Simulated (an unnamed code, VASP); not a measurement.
# Cross-check of P2O5 (Pnma) between VASP and the unnamed code, part 2 of 3

Aim: how closely do two programs agree when they are given the same cell, functional and k mesh? Of the first pair: The structure shown is the start of the unnamed-code relaxation below; VASP solves that cell, so the two are compared at the walk's first step.

VASP 6.6.1 and the unnamed code.

So far: Starting point; the unnamed code: relaxation, PBEsol.

**3. VASP: single point, PBEsol, start cell, pair 1**

Level of this step: PBEsol; plane waves and PAW (P, O) (VASP).

The same cell, functional, mesh and smearing now go to VASP, with its own data sets.

Lines of VASP's logs that name or quote its potential files are left out.

INCAR reads:

```
SYSTEM = P2O5
PREC = Accurate
ENCUT = 520
EDIFF = 1E-06
NELM = 120
ISMEAR = -1
SIGMA = 0.01
LREAL = .FALSE.
ALGO = Normal
GGA = PS
NBANDS = 100
LORBIT = 11
LWAVE = .FALSE.
LCHARG = .FALSE.
ISIF = 2
LASPH = .TRUE.
GGA_COMPAT = .FALSE.
EFERMI = MIDGAP
KPAR = 4
```

POSCAR reads:

```
P2O5
1.0
    9.1915940000      0.0000000000      0.0000000000
    0.0000000000      4.8899920000      0.0000000000
    0.0000000000      0.0000000000      7.2067650000
P O
8 20
Direct
    0.2454019401      0.2500000000      0.7147217926
    0.7545981687      0.7500000000      0.2852782074
    0.2545981687      0.7500000000      0.2147218620
    0.7454019401      0.2500000000      0.7852781380
    0.4016039003      0.2500000000      0.3502156654
    0.5983960997      0.7500000000      0.6497843346
    0.0983960997      0.7500000000      0.8502155960
    0.9016039003      0.2500000000      0.1497844040
    0.2787820045      0.2500000000      0.5007500591
    0.7212181043      0.7500000000      0.4992498021
    0.2212179955      0.7500000000      0.0007501285
    0.7787820045      0.2500000000      0.9992497327
    0.3644964083      0.2500000000      0.8445592440
    0.6355035917      0.7500000000      0.1554407560
    0.1355035917      0.7500000000      0.3445591746
    0.8644964083      0.2500000000      0.6554406866
    0.5523231335      0.2500000000      0.4103781655
    0.4476769753      0.7500000000      0.5896216957
    0.9476769753      0.7500000000      0.9103782349
    0.0523230247      0.2500000000      0.0896217651
    0.1389772003      0.9985349669      0.7236241226
    0.8610227997      0.4985349669      0.2763757386
    0.3610227997      0.0014650331      0.2236241920
    0.6389772003      0.5014648286      0.7763756692
    0.8610227997      0.0014650331      0.2763757386
    0.1389772003      0.5014648286      0.7236241226
    0.6389772003      0.9985349669      0.7763756692
    0.3610227997      0.4985349669      0.2236241920
```

KPOINTS reads:

```
Automatic mesh
0
Gamma
3 6 4
0 0 0
```

The projector-augmented-wave data sets are P and O (PBE family, release 64).

Run with:

```sh
mpirun -np 4 vasp_std
```

Numbers of over 12 decimals in the logs are rounded to 6 here.

The log of the run:

```text
[banner, memory and clock lines left out]
running    4 mpi-ranks, on    1 nodes
 distrk:  each k-point on    1 cores,    4 groups
 distr:  one band on    1 cores,    1 groups

 POSCAR found type information on POSCAR P O
 POSCAR found :  2 types and      28 ions
|                                                                             |
|               ----> ADVICE to this user running VASP <----                  |
|                                                                             |
|     You have a (more or less) 'large supercell' and for larger cells it     |
|     might be more efficient to use real-space projection operators.         |
|     Therefore, try LREAL= Auto in the INCAR file.                           |
|     Mind: For very accurate calculation, you might also keep the            |
|     reciprocal projection scheme (i.e. LREAL=.FALSE.).                      |
|                                                                             |

|                                                                             |
|               ----> ADVICE to this user running VASP <----                  |
|                                                                             |
|     You enforced a specific xc type in the INCAR file but a different       |
|     [... a line on the potential file left out ...]
|     I HOPE YOU KNOW WHAT YOU ARE DOING!                                     |
|                                                                             |

 LDA part: xc-table for (Slater+PW92), standard interpolation
 POSCAR, INCAR and KPOINTS ok, starting setup
 FFT: planning ... GRIDC
 FFT: planning ... GRID_SOFT
 FFT: planning ... GRID
 WAVECAR not read
 entering main loop
       N       E                     dE             d eps       ncg     rms          rms(c)
DAV:   1     0.108478837416E+04    0.10848E+04   -0.88112E+04  4800   0.152E+03
DAV:   2    -0.159943488761E+03   -0.12447E+04   -0.12137E+04  5880   0.355E+02
DAV:   3    -0.231526087905E+03   -0.71583E+02   -0.71148E+02  5728   0.911E+01
DAV:   4    -0.232728218135E+03   -0.12021E+01   -0.11971E+01  6032   0.122E+01
DAV:   5    -0.232753595187E+03   -0.25377E-01   -0.25336E-01  5744   0.170E+00    0.618E+01
DAV:   6    -0.206719392735E+03    0.26034E+02   -0.98645E+01  5544   0.330E+01    0.318E+01
DAV:   7    -0.206450571037E+03    0.26882E+00   -0.64759E+00  5848   0.816E+00    0.797E+00
DAV:   8    -0.206298723867E+03    0.15185E+00   -0.59076E-01  5704   0.280E+00    0.270E+00
DAV:   9    -0.206275703902E+03    0.23020E-01   -0.71374E-02  6344   0.146E+00    0.843E-01
DAV:  10    -0.206279858013E+03   -0.41541E-02   -0.24067E-02  5744   0.608E-01    0.474E-01
DAV:  11    -0.206279896595E+03   -0.38582E-04   -0.33216E-03  6256   0.301E-01    0.136E-01
DAV:  12    -0.206280088133E+03   -0.19154E-03   -0.62063E-04  5728   0.101E-01    0.372E-02
DAV:  13    -0.206280118172E+03   -0.30039E-04   -0.51026E-05  5736   0.241E-02    0.310E-02
DAV:  14    -0.206280121788E+03   -0.36165E-05   -0.11006E-05  5576   0.148E-02    0.649E-03
DAV:  15    -0.206280121767E+03    0.21348E-07   -0.13696E-06  3624   0.539E-03
   1 F= -.20628012E+03 E0= -.20628012E+03  d E =0.000000E+00
```

From OUTCAR (step 3):

```text
ion  position               nearest neighbor table
   1  0.245  0.250  0.715-  13 1.44   9 1.57  26 1.57  21 1.57
   2  0.755  0.750  0.285-  14 1.44  10 1.57  22 1.57  25 1.57
   3  0.255  0.750  0.215-  15 1.44  11 1.57  23 1.57  28 1.57
   4  0.745  0.250  0.785-  16 1.44  12 1.57  24 1.57  27 1.57
   5  0.402  0.250  0.350-  17 1.45  23 1.56  28 1.56   9 1.57
   6  0.598  0.750  0.650-  18 1.45  27 1.56  24 1.56  10 1.57
   7  0.098  0.750  0.850-  19 1.45  21 1.56  26 1.56  11 1.57
   8  0.902  0.250  0.150-  20 1.45  22 1.56  25 1.56  12 1.57
   9  0.279  0.250  0.501-   5 1.57   1 1.57
  10  0.721  0.750  0.499-   6 1.57   2 1.57
  11  0.221  0.750  0.001-   7 1.57   3 1.57
  12  0.779  0.250  0.999-   8 1.57   4 1.57
  13  0.364  0.250  0.845-   1 1.44
  14  0.636  0.750  0.155-   2 1.44
  15  0.136  0.750  0.345-   3 1.44
  16  0.864  0.250  0.655-   4 1.44
  17  0.552  0.250  0.410-   5 1.45
  18  0.448  0.750  0.590-   6 1.45
  19  0.948  0.750  0.910-   7 1.45
  20  0.052  0.250  0.090-   8 1.45
  21  0.139  0.999  0.724-   7 1.56   1 1.57
  22  0.861  0.499  0.276-   8 1.56   2 1.57
  23  0.361  0.001  0.224-   5 1.56   3 1.57
  24  0.639  0.501  0.776-   6 1.56   4 1.57
  25  0.861  0.001  0.276-   8 1.56   2 1.57
  26  0.139  0.501  0.724-   7 1.56   1 1.57
  27  0.639  0.999  0.776-   6 1.56   4 1.57
  28  0.361  0.499  0.224-   5 1.56   3 1.57

  LATTYP: Found a simple orthorhombic cell.
 ALAT       =     4.8899920000
 B/A-ratio  =     1.4737784847
 C/A-ratio  =     1.8796746498

 Subroutine GETGRP returns: Found  8 space group operations
 (whereof  2 operations were pure point group operations)

The static configuration has the point symmetry S_2 .
 The point group associated with its full space group is D_2h.

 Found     24 irreducible k-points:

   k-points           NKPTS =     24   k-points in BZ     NKDIM =     24   number of bands    NBANDS=    100

   dimension x,y,z NGX =    70 NGY =   36 NGZ =   54
   dimension x,y,z NGXF=   140 NGYF=   72 NGZF=  108

   ENCUT  =  520.0 eV  38.22 Ry    6.18 a.u.  17.09  9.09 13.40*2*pi/ulx,y,z

   NELECT =     160.0000    total number of electrons

 k-points in reciprocal lattice and weights: Automatic mesh
   0.00000000  0.00000000  0.00000000       0.014
   0.33333333  0.00000000  0.00000000       0.028
   0.00000000  0.16666667  0.00000000       0.028
   0.33333333  0.16666667  0.00000000       0.056
   0.00000000  0.33333333  0.00000000       0.028
   0.33333333  0.33333333  0.00000000       0.056
   0.00000000  0.50000000  0.00000000       0.014
   0.33333333  0.50000000  0.00000000       0.028
   0.00000000  0.00000000  0.25000000       0.028
[...]
0.00000000  0.50000000  0.50000000       0.014
   0.33333333  0.50000000  0.50000000       0.028

 average (electrostatic) potential at core
       1 -87.7894       2 -87.7895       3 -87.7894       4 -87.7895       5 -87.9751
       6 -87.9751       7 -87.9751       8 -87.9751       9 -73.9949      10 -73.9949
      11 -73.9949      12 -73.9949      13 -71.0239      14 -71.0239      15 -71.0239
      16 -71.0240      17 -71.3567      18 -71.3567      19 -71.3567      20 -71.3567
      21 -73.8690      22 -73.8690      23 -73.8690      24 -73.8690      25 -73.8690
      26 -73.8690      27 -73.8690      28 -73.8690

 E-fermi :   4.2348

 k-point     1 :       0.0000    0.0000    0.0000
  band No.  band energies     occupation
    ...
     76       1.0652      2.00000
     77       1.2317      2.00000
     78       1.3069      2.00000
     79       1.3316      2.00000
     80       1.5074      2.00000
     81       6.9594      0.00000
     82       7.4643      0.00000
     83       8.3305      0.00000
     84       8.5119      0.00000
     85       8.8830      0.00000
    ...

 k-point     2 :       0.3333    0.0000    0.0000
  band No.  band energies     occupation
    ...
     76       1.0807      2.00000
     77       1.0953      2.00000
     78       1.1690      2.00000
     79       1.4474      2.00000
     80       1.4980      2.00000
     81       7.1493      0.00000
     82       7.4026      0.00000
     83       8.3596      0.00000
     84       8.4451      0.00000
     85       8.8821      0.00000
    ...

 k-point     3 :       0.0000    0.1667    0.0000
  band No.  band energies     occupation
    ...
     76       1.1880      2.00000
     77       1.2025      2.00000
     78       1.2649      2.00000
     79       1.2741      2.00000
     80       1.3415      2.00000
     81       7.3533      0.00000
     82       7.8412      0.00000
     83       8.6177      0.00000
     84       8.8487      0.00000
     85       9.1019      0.00000
    ...

  Total       12.6260989      7.2877970      9.6363300      0.0000000     -0.0000000      0.0000000
  in kB       62.4511483     36.0468654     47.6631679      0.0000000     -0.0000000      0.0000000
  external PRESSURE =      48.7203939 kB  Pullay stress =       0.0000000 kB

  energy-cutoff  :      520.00
  volume of cell :      323.92
      direct lattice vectors                 reciprocal lattice vectors
     9.191594000  0.000000000  0.000000000     0.108795058  0.000000000  0.000000000
     0.000000000  4.889992000  0.000000000     0.000000000  0.204499312  0.000000000
     0.000000000  0.000000000  7.206765000     0.000000000  0.000000000  0.138758514

 POSITION                                       TOTAL-FORCE (eV/Angst)
 -----------------------------------------------------------------------------------
      2.25564      1.22250      5.15083        -0.098112      0.000000     -0.114127
      6.93596      3.66749      2.05593         0.098112     -0.000000      0.114127
      2.34016      3.66749      1.54745         0.098112      0.000000     -0.114127
      6.85143      1.22250      5.65932        -0.098112      0.000000      0.114127
      3.69138      1.22250      2.52392        -0.137583      0.000000      0.063437
      5.50021      3.66749      4.68284         0.137583      0.000000     -0.063437
      0.90442      3.66749      6.12730         0.137583      0.000000      0.063437
      8.28718      1.22250      1.07946        -0.137583      0.000000     -0.063437
      2.56245      1.22250      3.60879        -0.310375      0.000000     -0.124543
      6.62914      3.66749      3.59798         0.310375      0.000000      0.124543
      2.03335      3.66749      0.00541         0.310375      0.000000     -0.124543
      7.15825      1.22250      7.20136        -0.310375      0.000000      0.124543
      3.35030      1.22250      6.08654         0.650694      0.000000      0.558712
      5.84129      3.66749      1.12022        -0.650694     -0.000000     -0.558712
      1.24549      3.66749      2.48316        -0.650694     -0.000000      0.558712
      7.94610      1.22250      4.72361         0.650694      0.000000     -0.558712
      5.07673      1.22250      2.95750         0.731591     -0.000000      0.209461
      4.11487      3.66749      4.24926        -0.731591      0.000000     -0.209461
      8.71066      3.66749      6.56088        -0.731591      0.000000      0.209461
      0.48093      1.22250      0.64588         0.731591     -0.000000     -0.209461
      1.27742      4.88283      5.21499        -0.184365      0.008653     -0.294343
      7.91417      2.43783      1.99177         0.184365      0.008653      0.294343
      3.31837      0.00716      1.61161         0.184365     -0.008653     -0.294343
      5.87322      2.45216      5.59516        -0.184365     -0.008653      0.294343
      7.91417      0.00716      1.99177         0.184365     -0.008653      0.294343
      1.27742      2.45216      5.21499        -0.184365     -0.008653     -0.294343
      5.87322      4.88283      5.59516        -0.184365      0.008653      0.294343
      3.31837      2.43783      1.61161         0.184365      0.008653     -0.294343
 -----------------------------------------------------------------------------------
    total drift:                               -0.006297      0.002180      0.016160

  FREE ENERGIE OF THE ION-ELECTRON SYSTEM (eV)
  ---------------------------------------------------
  free  energy   TOTEN  =      -206.2801217668 eV

  energy  without entropy=     -206.2801217668  energy(sigma->0) =     -206.28012177

 total charge
# of ion       s       p       d       tot
------------------------------------------
    1        0.907   1.516   0.000   2.423
    2        0.907   1.516   0.000   2.423
    3        0.907   1.516   0.000   2.423
    4        0.907   1.516   0.000   2.423
    5        0.902   1.510   0.000   2.413
    6        0.902   1.510   0.000   2.413
    7        0.902   1.510   0.000   2.413
    8        0.902   1.510   0.000   2.413
    9        1.549   3.725   0.000   5.273
   10        1.549   3.725   0.000   5.273
   11        1.549   3.725   0.000   5.273
   12        1.549   3.725   0.000   5.273
   13        1.592   3.544   0.000   5.135
   14        1.592   3.544   0.000   5.135
   15        1.592   3.544   0.000   5.135
   16        1.592   3.544   0.000   5.135
   17        1.583   3.560   0.000   5.143
   18        1.583   3.560   0.000   5.143
   19        1.583   3.560   0.000   5.143
   20        1.583   3.560   0.000   5.143
   21        1.551   3.716   0.000   5.267
   22        1.551   3.716   0.000   5.267
   23        1.551   3.716   0.000   5.267
   24        1.551   3.716   0.000   5.267
   25        1.551   3.716   0.000   5.267
   26        1.551   3.716   0.000   5.267
   27        1.551   3.716   0.000   5.267
   28        1.551   3.716   0.000   5.267
--------------------------------------------------
tot         38.538  85.149   0.000 123.687

[... 3 further parts left out ...]
```

The run ends at a pressure of 4.87 GPa, with forces up to 0.86 eV/Å.

**4. Comparison**

Known differences besides the potentials themselves: the cutoff is 420 eV in the unnamed code and 520 eV in VASP; the unnamed code makes its cores anew for this functional, VASP keeps those of its PBE data sets. Total energies have different zeros and are not compared.

Forces on 10 of the 28 atoms, those with the largest forces and the largest differences (eV/Å; atoms numbered as in POSCAR):

```tsv
atom	unnamed code x, y, z	VASP x, y, z
P1	-0.007, 0.000, -0.025	-0.098, 0.000, -0.114
P2	0.007, 0.000, 0.025	0.098, 0.000, 0.114
P3	0.007, 0.000, -0.025	0.098, 0.000, -0.114
O13	0.639, 0.000, 0.554	0.651, 0.000, 0.559
O14	-0.639, 0.000, -0.554	-0.651, 0.000, -0.559
O15	-0.639, 0.000, 0.554	-0.651, 0.000, 0.559
O16	0.639, 0.000, -0.554	0.651, 0.000, -0.559
O18	-0.707, 0.000, -0.192	-0.732, 0.000, -0.209
O19	-0.707, 0.000, 0.192	-0.732, 0.000, 0.209
O20	0.707, 0.000, -0.192	0.732, 0.000, -0.209
```

The forces differ by 46 meV/Å r.m.s., which is 16.0 % of the r.m.s. force of 0.286 eV/Å (both taken over all components).

**5. The unnamed code: relaxation, PBEsol**

This run makes the geometry at which the two programs are then compared. The cell compared in this pair holds 334.86 Å³, against 323.92 Å³ for the pair before.

The structure compared here is the end of the unnamed-code relaxation.

This is the run of step 2 again, met here at its other cell.

(Part 2 of 3 ends here.)

[Lines on the potential files, build, host, timing and source positions are cut from VASP's logs without a mark.]

[Logs are printed without paths, hosts, clocks, repeated set-up lines and the standing remarks that a program may print on its own settings, such as how far it seeks lower states.]

[Hosts, paths, dates, database ids (printed as entryN), source tags and the programs' standing remarks are cut or masked in the printed files.]

[VASP runs that did not converge can be left out without a line of their own.]
